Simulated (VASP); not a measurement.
# Na2WO4 (Fd-3m) in VASP: single point with r2SCAN

Aim: the single point of Na2WO4 with r2SCAN.

All numbers are computed with VASP 6.6.1; they aren't measurements. Logs are shortened: lines on timing, memory, paths and dates and some standing lists are left out, and cuts for length are marked.

**1. The cell of the first run**

It takes space group Fd-3m (No. 227, cubic). The conventional cell has a = 9.072 Å, b = 9.072 Å, c = 9.072 Å, α = 90.00°, β = 90.00°, γ = 90.00°. Within 2.4 Å of O (site symmetry 3m) lie 1 W at 1.77 Å and 3 Na at 2.38 Å. W (site symmetry -43m) has 4 O at 1.77 Å within 2.4 Å. Na (site symmetry -3m) has 6 O at 2.38 Å and 6 Na at 3.21 Å within 3.3 Å.

**2. Single point, r2SCAN**

POSCAR

```
Na2WO4
1.0
    0.0000000000      4.5358920000      4.5358920000
    4.5358920000      0.0000000000      4.5358920000
    4.5358920000      4.5358920000      0.0000000000
O W Na
8 2 4
Direct
    0.2622500000      0.2622500000      0.2622500000
    0.2867400000      0.7377500000      0.7377500000
    0.2622500000      0.2622500000      0.7132600000
    0.7377500000      0.2867400000      0.7377500000
    0.7132600000      0.2622500000      0.2622500000
    0.7377500000      0.7377500000      0.7377500000
    0.2622500000      0.7132600000      0.2622500000
    0.7377500000      0.7377500000      0.2867400000
    0.3750000000      0.3750000000      0.3750000000
    0.6250000000      0.6250000000      0.6250000000
    0.0000000000      0.0000000000      0.0000000000
    0.5000000000      0.0000000000      0.0000000000
    0.0000000000      0.0000000000      0.5000000000
    0.0000000000      0.5000000000      0.0000000000
```

INCAR.step1

```
PREC     = Accurate       # precision mode
ENCUT    = 520            # plane-wave cutoff, eV
ISMEAR   = -1             # smearing method
SIGMA    = 0.0166         # smearing width, eV
LREAL    = False          # projectors in reciprocal space
LASPH    = True           # aspherical terms in the spheres
NELM     = 80             # most SCF steps
NBANDS   = 65             # bands
GGA      = PE             # functional
ALGO     = Normal         # electronic algorithm
EDIFF    = 1E-4           # SCF threshold, eV
LWAVE    = True           # write WAVECAR
LCHARG   = False          # write CHGCAR
```

INCAR.step2

```
PREC     = Accurate       # precision mode
ENCUT    = 520            # plane-wave cutoff, eV
EDIFF    = 1E-6           # SCF threshold, eV
ISMEAR   = -1             # smearing method
SIGMA    = 0.0166         # smearing width, eV
LREAL    = False          # projectors in reciprocal space
LASPH    = True           # aspherical terms in the spheres
NELM     = 80             # most SCF steps
ALGO     = Normal         # electronic algorithm
ISIF     = 2              # what is computed and relaxed
LWAVE    = False          # write WAVECAR
LCHARG   = True           # write CHGCAR
METAGGA  = R2SCAN         # meta-GGA
LMIXTAU  = True         
LELF     = True           # ELF
LVHAR    = True         
NBANDS   = 65             # bands
ISTART   = 1
```

KPOINTS

```
Automatic mesh
0
Gamma
  5 5 5
```

Potentials or basis: VASP PAW PBE potentials, release 64 (O, W_sv, Na_pv).

On the command line:

```
$ cat potpaw_PBE.64/O/POTCAR potpaw_PBE.64/W_sv/POTCAR potpaw_PBE.64/Na_pv/POTCAR > POTCAR
$ cp INCAR.step1 INCAR
$ mpirun -np 1 vasp_std > vasp.out
$ cp INCAR.step2 INCAR
$ mpirun -np 1 vasp_std > vasp.out
```

OUTCAR:

```text
PREC = Accurate
   ENCUT = 520
   EDIFF = 1E-6
   ISMEAR = -1
   LREAL = False
   LASPH = True
   NELM = 80
   ISIF = 2
   METAGGA = R2SCAN
   ISTART = 1

 ion  position               nearest neighbor table
   1  0.262  0.262  0.262-   9 1.77
   2  0.287  0.738  0.738-  10 1.77
   3  0.262  0.262  0.713-   9 1.77
   4  0.738  0.287  0.738-  10 1.77
   5  0.713  0.262  0.262-   9 1.77
   6  0.738  0.738  0.738-  10 1.77
   7  0.262  0.713  0.262-   9 1.77
   8  0.738  0.738  0.287-  10 1.77
   9  0.375  0.375  0.375-   1 1.77   3 1.77   5 1.77   7 1.77
  10  0.625  0.625  0.625-   6 1.77   4 1.77   2 1.77   8 1.77
  11  0.000  0.000  0.000-
  12  0.500  0.000  0.000-
  13  0.000  0.000  0.500-
  14  0.000  0.500  0.000-

  LATTYP: Found a face centered cubic cell.
 ALAT       =     9.0717840000

  Lattice vectors:

 A1 = (   0.0000000000,   4.5358920000,   4.5358920000)
 A2 = (   4.5358920000,   0.0000000000,   4.5358920000)
 A3 = (   4.5358920000,   4.5358920000,   0.0000000000)

Analysis of symmetry for initial positions (statically):
=====================================================================
 Subroutine PRICEL returns:
 Original cell was already a primitive cell.

 Routine SETGRP: Setting up the symmetry group for a
 face centered cubic supercell.

 Subroutine GETGRP returns: Found 12 space group operations
 (whereof 12 operations were pure point group operations)
 out of a pool of 48 trial point group operations.

The static configuration has the point symmetry D_3d.

Analysis of symmetry for dynamics (positions and initial velocities):
=====================================================================
 Subroutine PRICEL returns:
 Original cell was already a primitive cell.

 Routine SETGRP: Setting up the symmetry group for a
 face centered cubic supercell.

 Subroutine GETGRP returns: Found 12 space group operations
 (whereof 12 operations were pure point group operations)
 out of a pool of 48 trial point group operations.

The dynamic configuration has the point symmetry D_3d.

 Subroutine INISYM returns: Found 12 space group operations
 (whereof 12 operations are pure point group operations),
 and found     1 'primitive' translations

----------------------------------------------------------------------------------------

                                     Primitive cell

  volume of cell :     186.6458

  direct lattice vectors                    reciprocal lattice vectors
     0.000000000  4.535892000  4.535892000    -0.110231901  0.110231901  0.110231901
     4.535892000  0.000000000  4.535892000     0.110231901 -0.110231901  0.110231901
     4.535892000  4.535892000  0.000000000     0.110231901  0.110231901 -0.110231901

  length of vectors
     6.414719984  6.414719984  6.414719984     0.190927254  0.190927254  0.190927254

  position of ions in fractional coordinates (direct lattice)
     0.262250000  0.262250000  0.262250000
     0.286740000  0.737750000  0.737750000
     0.262250000  0.262250000  0.713260000
     0.737750000  0.286740000  0.737750000
     0.713260000  0.262250000  0.262250000
     0.737750000  0.737750000  0.737750000
     0.262250000  0.713260000  0.262250000
     0.737750000  0.737750000  0.286740000
     0.375000000  0.375000000  0.375000000
     0.625000000  0.625000000  0.625000000
     0.000000000  0.000000000  0.000000000
     0.500000000  0.000000000  0.000000000
     0.000000000  0.000000000  0.500000000
     0.000000000  0.500000000  0.000000000

  ion indices of the primitive-cell ions
   primitive index   ion index
                 1           1
                 2           2
                 3           3
                 4           4
                 5           5
                 6           6
                 7           7
                 8           8
                 9           9
                10          10
                11          11
                12          12
                13          13
                14          14

----------------------------------------------------------------------------------------

 KPOINTS: Automatic mesh

Automatic generation of k-mesh.
 Grid dimensions read from file:
 generate k-points for:    5    5    5

 Generating k-lattice:

  Cartesian coordinates                     Fractional coordinates (reciprocal lattice)
    -0.022046380  0.022046380  0.022046380     0.200000000  0.000000000  0.000000000
     0.022046380 -0.022046380  0.022046380     0.000000000  0.200000000  0.000000000
     0.022046380  0.022046380 -0.022046380     0.000000000  0.000000000  0.200000000

  Length of vectors
     0.038185451  0.038185451  0.038185451

  Shift w.r.t. Gamma in fractional coordinates (k-lattice)
     0.000000000  0.000000000  0.000000000

 Subroutine IBZKPT returns following result:
 ===========================================

 Found     19 irreducible k-points:

 Following reciprocal coordinates:
            Coordinates               Weight
  0.000000  0.000000  0.000000      1.000000
  0.200000  0.000000  0.000000      6.000000
  0.200000  0.200000  0.200000      2.000000
  0.400000  0.000000  0.000000      6.000000
  0.400000  0.400000  0.400000      2.000000
  0.200000  0.200000  0.000000      6.000000
[... 11 lines left out ...]
 -0.400000  0.400000  0.200000     12.000000
  0.400000  0.200000 -0.200000     12.000000
   k-points           NKPTS =     19   k-points in BZ     NKDIM =     19   number of bands    NBANDS=     65
   number of dos      NEDOS =    301   number of ions     NIONS =     14
   total plane-waves  NPLWV = 110592
   dimension x,y,z NGX =    48 NGY =   48 NGZ =   48
   dimension x,y,z NGXF=    96 NGYF=   96 NGZF=   96
   ions per type =               8   2   4
   NGX,Y,Z   is equivalent  to a cutoff of  12.44, 12.44, 12.44 a.u.
   NGXF,Y,Z  is equivalent  to a cutoff of  24.88, 24.88, 24.88 a.u.
 SYSTEM =  unknown system
   PREC   = accura    normal or accurate (medium, high low for compatibility)
   ISTART =      1    job   : 0-new  1-cont  2-samecut
   ICHARG =      0    charge: 1-file 2-atom 10-const
   ISPIN  =      1    spin polarized calculation?
   LNONCOLLINEAR =      F non collinear calculations
   LSORBIT =      F    spin-orbit coupling
   LASPH  =      T    aspherical Exc in radial PAW
   ENCUT  =  520.0 eV  38.22 Ry    6.18 a.u.  11.93 11.93 11.93*2*pi/ulx,y,z
   NELM   =     80;   NELMIN=  2; NELMDL=  0     # of ELM steps
   EDIFF  = 0.1E-05   stopping-criterion for ELM
   LREAL  =      F    real-space projection
   EDIFFG = 0.1E-04   stopping-criterion for IOM
   NSW    =      0    number of steps for IOM
   IBRION =     -1    ionic relax: 0-MD 1-quasi-New 2-CG
   NFREE  =      0    steps in history (QN), initial steepest desc. (CG)
   ISIF   =      2    stress and relaxation
   ISYM   =      2    0-nonsym 1-usesym 2-fastsym
   POTIM  = 0.5000    time-step for ionic-motion
   TEBEG  =    0.0;   TEEND  =   0.0 temperature during run
   PSTRESS=    0.0 pullay stress
   NELECT =     104.0000    total number of electrons
   NUPDOWN=      -1.0000    fix difference up-down
   EMIN   =  10.00;   EMAX   =-10.00  energy-range for DOS
   EFERMI =   0.00;   METHOD = LEGACY
   ISMEAR =    -1;   SIGMA  =   0.02  broadening in eV -4-tet -1-fermi 0-gaus
   EFERMI_NEDOS =   21; number of points for ismear=-14 and -15
   IALGO  =     38    algorithm
   IMIX   =      4    mixing-type and parameters
     AMIX     =   0.40;   BMIX     =  1.00
     AMIX_MAG =   1.60;   BMIX_MAG =  1.00
  volume/ion in A,a.u.               =      13.33        89.97
  Fermi-wavevector in a.u.,A,eV,Ry     =   1.347142  2.545728 24.691723  1.814790
  Thomas-Fermi vector in A             =   2.474916
   LORBIT       =      0    0 simple, 1 ext, 2 COOP (PROOUT), +10 PAW based schemes
   METAGGA = R2SCAN    functional components
   LHFCALC =     F    Hartree Fock is set to
   AEXX    =    0.0000 exact exchange contribution
   IVDW    =     0    specifies the selected vdW correction
   LEPSILON=     F    determine dielectric tensor
   LRPA    =     F    only Hartree local field effects (RPA)
 non-spin polarized calculation
  energy-cutoff  :      520.00
  volume of cell :      186.65
 maximum number of plane-waves:      5048
   NGX = 23   NGY = 23   NGZ = 23

 number of electron     103.9999966 magnetization

 Free energy of the ion-electron system (eV)
  ---------------------------------------------------
  ext. energy  EPLUGINS =         0.00000000
  ---------------------------------------------------
  free energy    TOTEN  =      -197.18296486 eV

  energy without entropy =     -197.18296486  energy(sigma->0) =     -197.18296486

 E-fermi :   0.5854     XC(G=0): -10.3685

 val. band max:        0.1166755972   @ k =   0.0000   0.0000   0.0000
 cond. band min:       5.9875284393   @ k =   0.2000   0.2000   0.0000
 fundamental gap:      5.8708528421
 Fermi energy:         0.5854069011

 k-point     1 :       0.0000    0.0000    0.0000
  band No.  band energies     occupation
      1     -74.5871      2.00000
      2     -74.5867      2.00000
      3     -38.3983      2.00000
      4     -38.3982      2.00000
      5     -38.3982      2.00000
      6     -38.3918      2.00000
[... 56 lines left out ...]
     63       8.8415      0.00000
     64      10.7240      0.00000

 k-point     2 :       0.2000    0.0000    0.0000
  band No.  band energies     occupation
      1     -74.5871      2.00000
      2     -74.5867      2.00000
      3     -38.3987      2.00000
      4     -38.3986      2.00000
      5     -38.3983      2.00000
      6     -38.3916      2.00000
[... 1128 lines left out ...]
     63       8.7937      0.00000
     64      10.0939      0.00000

 k-point    19 :       0.4000    0.2000   -0.2000
  band No.  band energies     occupation
      1     -74.5870      2.00000
      2     -74.5869      2.00000
      3     -38.4001      2.00000
      4     -38.3998      2.00000
      5     -38.3961      2.00000
      6     -38.3938      2.00000
[... 56 lines left out ...]
     63       8.7935      0.00000
     64      10.0939      0.00000
 [bands above 64 left out]

------------------------ aborting loop because EDIFF is reached ----------------------------------------

  FORCE on cell =-STRESS in cart. coord.  units (eV):
  Direction    XX          YY          ZZ          XY          YZ          ZX
  --------------------------------------------------------------------------------------
  -------------------------------------------------------------------------------------
  Total        5.1733071      5.1733071      5.1733071      0.0044583      0.0044583      0.0044583
  in kB       44.4079507     44.4079507     44.4079507      0.0382706      0.0382706      0.0382706
  external PRESSURE =      44.4079507 kB  Pullay stress =       0.0000000 kB

 VOLUME and BASIS-vectors are now :
 -----------------------------------------------------------------------------
  energy-cutoff  :      520.00
  volume of cell :      186.65
      direct lattice vectors                 reciprocal lattice vectors
     0.000000000  4.535892000  4.535892000    -0.110231901  0.110231901  0.110231901
     4.535892000  0.000000000  4.535892000     0.110231901 -0.110231901  0.110231901
     4.535892000  4.535892000  0.000000000     0.110231901  0.110231901 -0.110231901

 POSITION                                       TOTAL-FORCE (eV/Angst)
 -----------------------------------------------------------------------------------
      2.37908      2.37908      2.37908        -0.701727     -0.701727     -0.701727
      6.69271      4.64698      4.64698         0.700714     -0.700375     -0.700375
      4.42481      4.42481      2.37908         0.700375      0.700375     -0.700714
      4.64698      6.69271      4.64698        -0.700375      0.700714     -0.700375
      2.37908      4.42481      4.42481        -0.700714      0.700375      0.700375
      6.69271      6.69271      6.69271         0.701727      0.701727      0.701727
      4.42481      2.37908      4.42481         0.700375     -0.700714      0.700375
      4.64698      4.64698      6.69271        -0.700375     -0.700375      0.700714
      3.40192      3.40192      3.40192         0.001478      0.001478      0.001478
      5.66986      5.66986      5.66986        -0.001478     -0.001478     -0.001478
      0.00000      0.00000      0.00000         0.000000     -0.000000     -0.000000
      0.00000      2.26795      2.26795         0.000000     -0.000000     -0.000000
      2.26795      2.26795      0.00000         0.000000     -0.000000     -0.000000
      2.26795      0.00000      2.26795         0.000000     -0.000000     -0.000000
 -----------------------------------------------------------------------------------
    total drift:                                0.000000     -0.000000      0.000000

  FREE ENERGIE OF THE ION-ELECTRON SYSTEM (eV)
  ---------------------------------------------------
  free  energy   TOTEN  =      -197.1829648613 eV

  energy  without entropy=     -197.1829648613  energy(sigma->0) =     -197.18296486
```

Wall time 12 min (1 thread of Intel Xeon Platinum 8259CL at 2.50GHz (Skylake/Cascade Lake), shared host); peak memory 0.47 GiB.

What came out:

| Property | Result |
| --- | --- |
| Free energy | -197.1830 eV |
| Pressure | 4.4 GPa |
| Largest force | 1.215 eV/Å |
| Band gap on the k mesh | 5.87 eV (least direct gap 5.88 eV) |

Forces on the atoms (eV/Å):
```
O   -0.702 -0.702 -0.702
O    0.701 -0.700 -0.700
O    0.700  0.700 -0.701
O   -0.700  0.701 -0.700
O   -0.701  0.700  0.700
O    0.702  0.702  0.702
O    0.700 -0.701  0.700
O   -0.700 -0.700  0.701
W    0.001  0.001  0.001
W   -0.001 -0.001 -0.001
Na   0.000  0.000  0.000
Na   0.000  0.000  0.000
Na   0.000  0.000  0.000
Na   0.000  0.000  0.000
```

Levels at points of the mesh, in eV from the valence-band top:
```csv
k point,band 50,band 51,band 52,band 53,band 54,band 55
"(0.00, 0.00, 0.00)",0.00,0.00,0.00,5.88,5.90,5.90
```

Caveat: the cell stands under pressure; the PAW data sets were made with another functional, which shifts forces and pressure a little; spin-orbit coupling is left out, which moves the levels of the heavy elements; an odd mesh through Γ misses points on the zone boundary, where band edges can lie. r2SCAN opens gaps a little over a GGA but as a rule still falls short of measured ones.
